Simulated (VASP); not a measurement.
# Which magnetic order does MnSb take?

Aim: compare collinear orders of MnSb. The start is a cell from a database of measured crystal structures.

Method: PBE, spin-polarised from a ferromagnetic start; plane waves and PAW (Sb, Mn), in the first sound run; inputs show where later runs differ, in VASP 6.6.1.

The database entry behind the starting cell differs from later determinations by our own check (a about 0.5 % long), so it need not match the best structure at ambient conditions.

## (1) Set-up

It takes space group P6_3/mmc (No. 194, hexagonal). The conventional cell has a = 4.150 Å, b = 4.150 Å, c = 5.780 Å, α = 90.00°, β = 90.00°, γ = 120.00°. Nearest to Sb lie 6 Mn at 2.80 Å. Nearest to Mn lie 6 Sb at 2.80 Å and 2 Mn at 2.89 Å. Farther neighbours are not listed.

Structure file:

```cif
data_structure
_symmetry_space_group_name_H-M 'P6_3/mmc'
_symmetry_Int_Tables_number 194
_cell_length_a 4.1500
_cell_length_b 4.1500
_cell_length_c 5.7800
_cell_angle_alpha 90.000
_cell_angle_beta 90.000
_cell_angle_gamma 120.000
_cell_volume 86.21
loop_
_atom_site_label
_atom_site_type_symbol
_atom_site_symmetry_multiplicity
_atom_site_Wyckoff_symbol
_atom_site_fract_x
_atom_site_fract_y
_atom_site_fract_z
_atom_site_occupancy
Sb1 Sb 2 c 0.66667 0.33333 0.75000 1
Mn1 Mn 2 a 0.00000 0.00000 0.50000 1
```

## (2) Relax in the ferromagnetic state

All later runs share one geometry, relaxed here from a start with parallel moments.

The input, INCAR:

```
SYSTEM = MnSb
PREC = Accurate
ENCUT = 350
EDIFF = 1E-05
NELM = 120
ISMEAR = 0
SIGMA = 0.05
LREAL = .FALSE.
ALGO = Normal
GGA = PE
NBANDS = 46
ISPIN = 2
MAGMOM = 0 0 0 0 4 4 4 4
LASPH = .TRUE.
LMAXMIX = 4
LORBIT = 11
LWAVE = .FALSE.
LCHARG = .FALSE.
IBRION = 2
NSW = 30
ISIF = 3
EDIFFG = -0.02
POTIM = 0.4
```

The input, POSCAR:

```
MnSb
1.0
    4.1500000000      0.0000000000      0.0000000000
   -2.0750000000      3.5940054257      0.0000000000
    0.0000000000      0.0000000000     11.5600000000
Sb Mn
4 4
Direct
    0.6666666667      0.3333333333      0.3750000000
    0.6666666667      0.3333333333      0.8750000000
    0.3333333333      0.6666666667      0.1250000000
    0.3333333333      0.6666666667      0.6250000000
    0.0000000000      0.0000000000      0.2500000000
    0.0000000000      0.0000000000      0.7500000000
    0.0000000000      0.0000000000      0.0000000000
    0.0000000000      0.0000000000      0.5000000000
```

The input, KPOINTS:

```
Automatic mesh
0
Gamma
5 5 2
0 0 0
```

PAW data sets: Sb and Mn (PBE family, release 64).

Launch:

```console
mpirun -np 1 vasp_std
```

The program printed:

```text
[banner, memory and clock lines left out]
running    1 mpi-ranks, on    1 nodes
 distrk:  each k-point on    1 cores,    1 groups
 distr:  one band on    1 cores,    1 groups

 POSCAR found type information on POSCAR SbMn
 POSCAR found :  2 types and       8 ions
 LDA part: xc-table for (Slater+PW92), standard interpolation
 POSCAR, INCAR and KPOINTS ok, starting setup
 FFT: planning ... GRIDC
 FFT: planning ... GRID_SOFT
 FFT: planning ... GRID
 WAVECAR not read
 entering main loop
       N       E                     dE             d eps       ncg     rms          rms(c)
DAV:   1     0.283343316159E+03    0.28334E+03   -0.13008E+04  1840   0.715E+02
DAV:   2    -0.347231163595E+02   -0.31807E+03   -0.29081E+03  1840   0.222E+02
DAV:   3    -0.555875206188E+02   -0.20864E+02   -0.19386E+02  2408   0.693E+01
DAV:   4    -0.564271983274E+02   -0.83968E+00   -0.83264E+00  2528   0.133E+01
DAV:   5    -0.564614250897E+02   -0.34227E-01   -0.34216E-01  2610   0.257E+00    0.194E+01
DAV:   6    -0.603297681067E+02   -0.38683E+01   -0.46296E+01  2748   0.798E+01    0.352E+01
DAV:   7    -0.521479889836E+02    0.81818E+01   -0.14915E+01  2486   0.523E+01    0.840E+00
DAV:   8    -0.525727966556E+02   -0.42481E+00   -0.18749E+00  2478   0.735E+00    0.403E+00
DAV:   9    -0.525972523856E+02   -0.24456E-01   -0.28201E-01  2572   0.445E+00    0.191E+00
DAV:  10    -0.526042807283E+02   -0.70283E-02   -0.34837E-02  2812   0.146E+00    0.149E+00
DAV:  11    -0.526055508564E+02   -0.12701E-02   -0.91336E-03  2538   0.889E-01    0.660E-01
DAV:  12    -0.526056559138E+02   -0.10506E-03   -0.62598E-03  2628   0.729E-01    0.205E-01
DAV:  13    -0.526059694937E+02   -0.31358E-03   -0.60381E-04  2596   0.207E-01    0.116E-01
DAV:  14    -0.526061843362E+02   -0.21484E-03   -0.40358E-04  2742   0.168E-01    0.481E-02
DAV:  15    -0.526062057063E+02   -0.21370E-04   -0.33347E-05  1994   0.420E-02    0.213E-02
DAV:  16    -0.526062084179E+02   -0.27115E-05   -0.26499E-06  1088   0.179E-02
   1 F= -.52606208E+02 E0= -.52605012E+02  d E =-.526062E+02  mag=    13.2089
 curvature:   0.00 expect dE= 0.000E+00 dE for cont linesearch  0.000E+00
 trial: gam= 0.00000 g(F)=  0.582E-47 g(S)=  0.226E+00 ort = 0.000E+00 (trialstep = 0.100E+01)
 search vector abs. value=  0.226E+00
 bond charge predicted
       N       E                     dE             d eps       ncg     rms          rms(c)
DAV:   1    -0.535603811150E+02   -0.95418E+00   -0.18000E+01  2096   0.431E+01    0.934E+00
DAV:   2    -0.534373553677E+02    0.12303E+00   -0.43624E+00  2530   0.297E+01    0.113E+01
DAV:   3    -0.527323353381E+02    0.70502E+00   -0.10814E+00  2512   0.165E+01    0.177E+00
DAV:   4    -0.527270301063E+02    0.53052E-02   -0.15170E-01  2410   0.167E+00    0.102E+00
DAV:   5    -0.527108747273E+02    0.16155E-01   -0.49156E-02  2800   0.233E+00    0.554E-01
DAV:   6    -0.527101504573E+02    0.72427E-03   -0.32680E-03  2478   0.668E-01    0.291E-01
DAV:   7    -0.527096419648E+02    0.50849E-03   -0.68184E-04  2384   0.163E-01    0.139E-01
DAV:   8    -0.527094299490E+02    0.21202E-03   -0.14858E-04  2864   0.152E-01    0.334E-02
DAV:   9    -0.527094382015E+02   -0.82525E-05   -0.25199E-05  1678   0.318E-02
   2 F= -.52709438E+02 E0= -.52707167E+02  d E =-.103230E+00  mag=    13.0572
[...]
3 F= -.52710927E+02 E0= -.52709229E+02  d E =-.104718E+00  mag=    13.0919
[...]
4 F= -.52710951E+02 E0= -.52709354E+02  d E =-.104742E+00  mag=    13.0972
[...]
5 F= -.52683523E+02 E0= -.52682673E+02  d E =-.773143E-01  mag=    13.1457
[...]
6 F= -.52710821E+02 E0= -.52709338E+02  d E =-.104613E+00  mag=    13.1024
[...]
7 F= -.52712159E+02 E0= -.52710553E+02  d E =-.133799E-02  mag=    13.1035
 trial-energy change:   -0.001338  1 .order   -0.001358   -0.001648   -0.001069
 step:   2.7663(harm=  2.7663)  dis= 0.00000  next Energy=   -52.713166 (dE=-0.234E-02)
 bond charge predicted
       N       E                     dE             d eps       ncg     rms          rms(c)
DAV:   1    -0.527151600124E+02   -0.30008E-02   -0.18197E-01  2134   0.202E+00    0.358E-01
DAV:   2    -0.527137389073E+02    0.14211E-02   -0.58884E-03  2802   0.784E-01    0.293E-01
DAV:   3    -0.527133484474E+02    0.39046E-03   -0.13325E-03  2614   0.519E-01    0.175E-01
DAV:   4    -0.527131701439E+02    0.17830E-03   -0.27525E-04  2350   0.905E-02    0.714E-02
DAV:   5    -0.527130949468E+02    0.75197E-04   -0.10266E-04  2630   0.108E-01    0.161E-02
DAV:   6    -0.527130945715E+02    0.37528E-06   -0.17479E-05  1324   0.440E-02
   8 F= -.52713095E+02 E0= -.52711188E+02  d E =-.227319E-02  mag=    13.1046
 curvature:  -1.35 expect dE=-0.701E-04 dE for cont linesearch -0.380E-07
 trial: gam=-0.01279 g(F)=  0.746E-48 g(S)=  0.521E-04 ort =-0.683E-05 (trialstep = 0.133E+01)
 search vector abs. value=  0.525E-04
 reached required accuracy - stopping structural energy minimisation
```

The job ended after 6.3 min (1 MPI rank of AMD EPYC 9R45, shared host; peak memory 0.27 GiB).

Lines that name or quote the potential files are left out of all logs, and their timing lines are given in words.

OUTCAR, selected parts (step 2):

```text
ion  position               nearest neighbor table
   1  0.667  0.333  0.375-   5 2.80   8 2.80   5 2.80   8 2.80   5 2.80   8 2.80   3 3.75   4 3.75
                             3 3.75   4 3.75   3 3.75   4 3.75
   2  0.667  0.333  0.875-   6 2.80   7 2.80   6 2.80   7 2.80   6 2.80   7 2.80   3 3.75   4 3.75
                             3 3.75   4 3.75   3 3.75   4 3.75
   3  0.333  0.667  0.125-   5 2.80   7 2.80   5 2.80   7 2.80   5 2.80   7 2.80   1 3.75   2 3.75
                             1 3.75   2 3.75   1 3.75   2 3.75
   4  0.333  0.667  0.625-   6 2.80   8 2.80   6 2.80   8 2.80   6 2.80   8 2.80   1 3.75   2 3.75
                             1 3.75   2 3.75   1 3.75   2 3.75
   5  0.000  0.000  0.250-   1 2.80   3 2.80   3 2.80   1 2.80   1 2.80   3 2.80   7 2.89   8 2.89

  LATTYP: Found a hexagonal cell.
 ALAT       =     4.1500000000
 C/A-ratio  =     2.7855421687

 Subroutine GETGRP returns: Found 24 space group operations
 (whereof 12 operations were pure point group operations)

The static configuration has the point symmetry D_3d.
 The point group associated with its full space group is D_6h.

 Found     10 irreducible k-points:

   k-points           NKPTS =     10   k-points in BZ     NKDIM =     10   number of bands    NBANDS=     46

   dimension x,y,z NGX =    28 NGY =   28 NGZ =   72
   dimension x,y,z NGXF=    56 NGYF=   56 NGZF=  144

   ENCUT  =  350.0 eV  25.72 Ry    5.07 a.u.   6.33  6.33 17.63*2*pi/ulx,y,z

   NELECT =      48.0000    total number of electrons

 k-points in reciprocal lattice and weights: Automatic mesh
   0.00000000  0.00000000  0.00000000       0.020
   0.20000000  0.00000000  0.00000000       0.120
   0.40000000  0.00000000  0.00000000       0.120
   0.20000000  0.20000000  0.00000000       0.120
   0.40000000  0.20000000  0.00000000       0.120
   0.00000000  0.00000000  0.50000000       0.020
   0.20000000  0.00000000  0.50000000       0.120
   0.40000000  0.00000000  0.50000000       0.120
   0.20000000  0.20000000  0.50000000       0.120
   0.40000000  0.20000000  0.50000000       0.120

 average (electrostatic) potential at core
       1 -85.3508       2 -85.3508       3 -85.3508       4 -85.3508       5 -42.5814
       6 -42.5814       7 -42.5814       8 -42.5814

 E-fermi :   7.3141

 spin component 1
 k-point     1 :       0.0000    0.0000    0.0000
  band No.  band energies     occupation
    ...
     23       5.5535      1.00000
     24       5.5535      1.00000
     25       6.9179      1.00000
     26       6.9179      1.00000
     27       7.0483      1.00000
     28       7.8260      0.00000
     29       7.8260      0.00000
     30       9.1776      0.00000
     31       9.1776      0.00000
     32       9.1776      0.00000
    ...

 k-point     2 :       0.2000    0.0000    0.0000
  band No.  band energies     occupation
    ...
     25       5.8478      1.00000
     26       6.7821      1.00000
     27       6.7882      1.00000
     28       6.7882      1.00000
     29       6.8912      1.00000
     30       8.0136      0.00000
     31       8.0136      0.00000
     32       8.2518      0.00000
     33       8.4373      0.00000
     34       8.4373      0.00000
    ...

 k-point     3 :       0.4000    0.0000    0.0000
  band No.  band energies     occupation
    ...
     26       5.4637      1.00000
     27       5.4637      1.00000
     28       5.5479      1.00000
     29       6.0077      1.00000
     30       6.8653      1.00000
     31       7.6163      0.00000
     32       7.6163      0.00000
     33       8.4371      0.00000
     34       8.5424      0.00000
     35       8.5424      0.00000
    ...

 k-point     4 :       0.2000    0.2000    0.0000
  band No.  band energies     occupation
    ...
     27       6.0250      1.00000
     28       6.0250      1.00000
     29       6.4693      1.00000
     30       6.4693      1.00000
     31       6.5536      1.00000
     32       8.4900      0.00000
     33       8.5172      0.00000
     34       8.6910      0.00000
     35       9.3868      0.00000
     36       9.3868      0.00000
    ...

 k-point     5 :       0.4000    0.2000    0.0000
  band No.  band energies     occupation
    ...
     28       5.5385      1.00000
     29       5.8058      1.00000
     30       6.1507      1.00000
     31       6.1507      1.00000
     32       7.2509      0.96300
     33       7.6376      0.00000
     34       8.5292      0.00000
     35      10.1610      0.00000
     36      10.2173      0.00000
     37      10.2173      0.00000
    ...

 k-point     6 :       0.0000    0.0000    0.5000
  band No.  band energies     occupation
    ...
     22       5.2299      1.00000
     23       5.2299      1.00000
     24       5.2299      1.00000
     25       6.7646      1.00000
     26       6.7646      1.00000
     27       8.3448      0.00000
     28       8.3448      0.00000
     29       8.3448      0.00000
     30       8.3448      0.00000
     31       8.7436      0.00000
    ...

  Total       -0.0588153     -0.0588153     -0.0622429      0.0000000      0.0000000      0.0000000
  in kB       -0.5736820     -0.5736820     -0.6071155      0.0000000      0.0000000      0.0000000
  external PRESSURE =      -0.5848265 kB  Pullay stress =       0.0000000 kB

  energy-cutoff  :      350.00
  volume of cell :      164.26
      direct lattice vectors                 reciprocal lattice vectors
     4.103616470  0.000000000  0.000000000     0.243687491  0.140693038 -0.000000000
    -2.051808235  3.553836110 -0.000000000     0.000000000  0.281386077  0.000000000
     0.000000000 -0.000000000 11.263288543     0.000000000  0.000000000  0.088784017

 POSITION                                       TOTAL-FORCE (eV/Angst)
 -----------------------------------------------------------------------------------
      2.05181      1.18461      4.22373        -0.000000      0.000000      0.000000
      2.05181      1.18461      9.85538         0.000000      0.000000      0.000000
     -0.00000      2.36922      1.40791        -0.000000     -0.000000      0.000000
     -0.00000      2.36922      7.03956        -0.000000     -0.000000      0.000000
      0.00000     -0.00000      2.81582        -0.000000     -0.000000     -0.000000
      0.00000     -0.00000      8.44747        -0.000000     -0.000000     -0.000000
      0.00000      0.00000      0.00000        -0.000000     -0.000000     -0.000000
      0.00000     -0.00000      5.63164        -0.000000     -0.000000     -0.000000
 -----------------------------------------------------------------------------------
    total drift:                                0.000000     -0.000000      0.000000

  FREE ENERGIE OF THE ION-ELECTRON SYSTEM (eV)
  ---------------------------------------------------
  free  energy   TOTEN  =       -52.7130945715 eV

  energy  without entropy=      -52.7092814420  energy(sigma->0) =      -52.71118801

 reached required accuracy - stopping structural energy minimisation

 total charge
# of ion       s       p       d       tot
------------------------------------------
    1        1.142   1.280   0.046   2.468
    2        1.142   1.280   0.046   2.468
    3        1.142   1.280   0.046   2.468
    4        1.142   1.280   0.046   2.468
    5        0.287   0.280   5.044   5.612
    6        0.287   0.280   5.044   5.612
    7        0.287   0.280   5.044   5.612
    8        0.287   0.280   5.044   5.612
--------------------------------------------------
tot          5.715   6.241  20.363  32.319

 magnetization (x)
# of ion       s       p       d       tot
------------------------------------------
    1        0.013  -0.140   0.007  -0.120
    2        0.013  -0.140   0.007  -0.120
    3        0.013  -0.140   0.007  -0.120
    4        0.013  -0.140   0.007  -0.120
    5        0.037   0.025   3.233   3.295
    6        0.037   0.025   3.233   3.295
    7        0.037   0.025   3.233   3.295
    8        0.037   0.025   3.233   3.295
--------------------------------------------------
tot          0.200  -0.459  12.960  12.701

[... 6 further parts left out ...]
```

CONTCAR:

```
MnSb
   1.00000000000000
     4.1036164698283368    0.0000000000000000    0.0000000000000000
    -2.0518082349141684    3.5538361102543199   -0.0000000000000000
     0.0000000000000000   -0.0000000000000000   11.2632885427018206
  Sb              Mn
     4     4
Direct
     0.6666666667000030    0.3333333332999970    0.3750000000000000
     0.6666666667000030    0.3333333332999970    0.8750000000000000
     0.3333333332999970    0.6666666667000030    0.1250000000000000
     0.3333333332999970    0.6666666667000030    0.6250000000000000
     0.0000000000000000    0.0000000000000000    0.2500000000000000
     0.0000000000000000    0.0000000000000000    0.7500000000000000
     0.0000000000000000    0.0000000000000000    0.0000000000000000
     0.0000000000000000    0.0000000000000000    0.5000000000000000
```

The magnetic state follows from one typed start and may not be the lowest. The k-mesh is coarse for a metal. The data set Mn keeps the semicore shell frozen, which is cheaper and a little less accurate. The run keeps the 24 symmetry operations of its start, so it cannot find a distortion of lower symmetry.

Step by step:

```
step  energy less that of the first step (eV)  largest force (eV/Å)  pressure (GPa)  volume (Å³)
   1                                   0.0000                0.0000           -3.63       172.42
   2                                  -0.1032                0.0000            0.49       162.84
   3                                  -0.1047                0.0000            0.06       163.74
   4                                  -0.1047                0.0000            0.17       163.91
   5                                  -0.0773                0.0000           -1.92       168.13
   6                                  -0.1046                0.0000           -0.08       164.15
   7                                  -0.1060                0.0000           -0.06       164.19
   8                                  -0.1069                0.0000           -0.06       164.26
```

```
     cell as run  before   after  change
           a (Å)   4.150   4.104  -1.1 %
           b (Å)   4.150   4.104  -1.1 %
           c (Å)  11.560  11.263  -2.6 %
volume (Å³/atom)   21.55   20.53  -4.7 %
```

Final coordinates:

```
Sb Mn
1.0
     4.10362    0.00000    0.00000
    -2.05181    3.55384    0.00000
     0.00000    0.00000   11.26329
Sb Mn
4 4
Direct
  0.66667 0.33333 0.37500
  0.66667 0.33333 0.87500
  0.33333 0.66667 0.12500
  0.33333 0.66667 0.62500
  0.00000 0.00000 0.25000
  0.00000 0.00000 0.75000
  0.00000 0.00000 0.00000
  0.00000 0.00000 0.50000
```

Numbers from this step:

```yaml
electronic_steps: 64
electrons: 48
free_energy_toten: -52.7131 eV
energy_at_zero_smearing: -52.7112 eV
fermi_energy: 7.314 eV
moment_of_the_cell_from_the_last_line_of_the_log: 13.10 μB
metallic: yes
```

Spin moment in the PAW sphere by atom:

```
atom  spin moment in the PAW sphere (μB)
 Sb1                               -0.12
 Sb2                               -0.12
 Sb3                               -0.12
 Sb4                               -0.12
 Mn5                                3.29
 Mn6                                3.29
 Mn7                                3.29
 Mn8                                3.29
```

The run ended after 8 ionic steps, 0.107 eV below its first step, once forces and stress met EDIFFG = -0.02.

[end of part 1 of 3]

[Lines on the potential files, build, host, timing and source positions are cut from VASP's logs without a mark.]

[Logs are printed without paths, hosts, clocks, repeated set-up lines and the standing remarks that a program may print on its own settings, such as how far it seeks lower states.]

[Hosts, paths, dates, database ids (printed as entryN), source tags and the programs' standing remarks are cut or masked in the printed files.]

[Runs that stopped without an error message from VASP are left out.]

[In band tables of VASP the shares of atoms and orbitals are scaled to a sum of 1 inside the atoms' spheres.]
